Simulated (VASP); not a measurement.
## LaSi2Ir2: single point with PBEsol

LaSi2Ir2:

```
CELL_PARAMETERS angstrom
-2.08715 2.08715 5.22450
2.08715 -2.08715 5.22450
2.08715 2.08715 -5.22450
ATOMIC_POSITIONS crystal
La 0.00000 0.00000 0.00000
Si 0.37300 0.37300 0.00000
Si 0.62700 0.62700 0.00000
Ir 0.75000 0.25000 0.50000
Ir 0.25000 0.75000 0.50000
```

```yaml
Program: VASP 6.6.1
Task: single point
Functional: PBEsol
Potentials_or_basis: VASP PAW PBE potentials, release 64 (La, Si, Ir)
Cutoff: 520 eV
k_mesh: 9 × 9 × 9
Occupations: methfessel-paxton, width 0.1 eV
Spin: no spin polarisation
Dipole_correction: no
Further_INCAR_settings: ALGO = Normal; EDIFF = 1e-06; NBANDS = 26
```

```yaml
Pressure: -8.9 GPa
Largest_force: 0.478 eV/Å
```

Forces on the atoms (eV/Å):
```
La   0.000  0.000  0.000
Si   0.000  0.000 -0.478
Si   0.000  0.000  0.478
Ir   0.000  0.000  0.000
Ir   0.000  0.000  0.000
```

Stress tensor (GPa, compression positive):
```
-9.30  0.00  0.00
 0.00 -9.30  0.00
 0.00  0.00 -8.24
```

Levels at points of the mesh, in eV from the Fermi level:
| k point | band 15 | band 16 | band 17 | band 18 | band 19 | band 20 | band 21 | band 22 | band 23 | band 24 |
| --- | --- | --- | --- | --- | --- | --- | --- | --- | --- | --- |
| (0.00, 0.00, 0.00) | -1.99 | -1.19 | -1.18 | -1.18 | -0.71 | 0.37 | 1.47 | 1.47 | 2.44 | 2.46 |

It took 5.1 min on 1 thread of Intel(R) Xeon(R) Platinum 8375C CPU @ 2.90GHz (Ice Lake), on a shared host, peak memory 0.47 GiB.

Caveat: the PAW data sets were made with another functional, which shifts forces and pressure a little; spin-orbit coupling is left out, which moves the levels of the heavy elements.
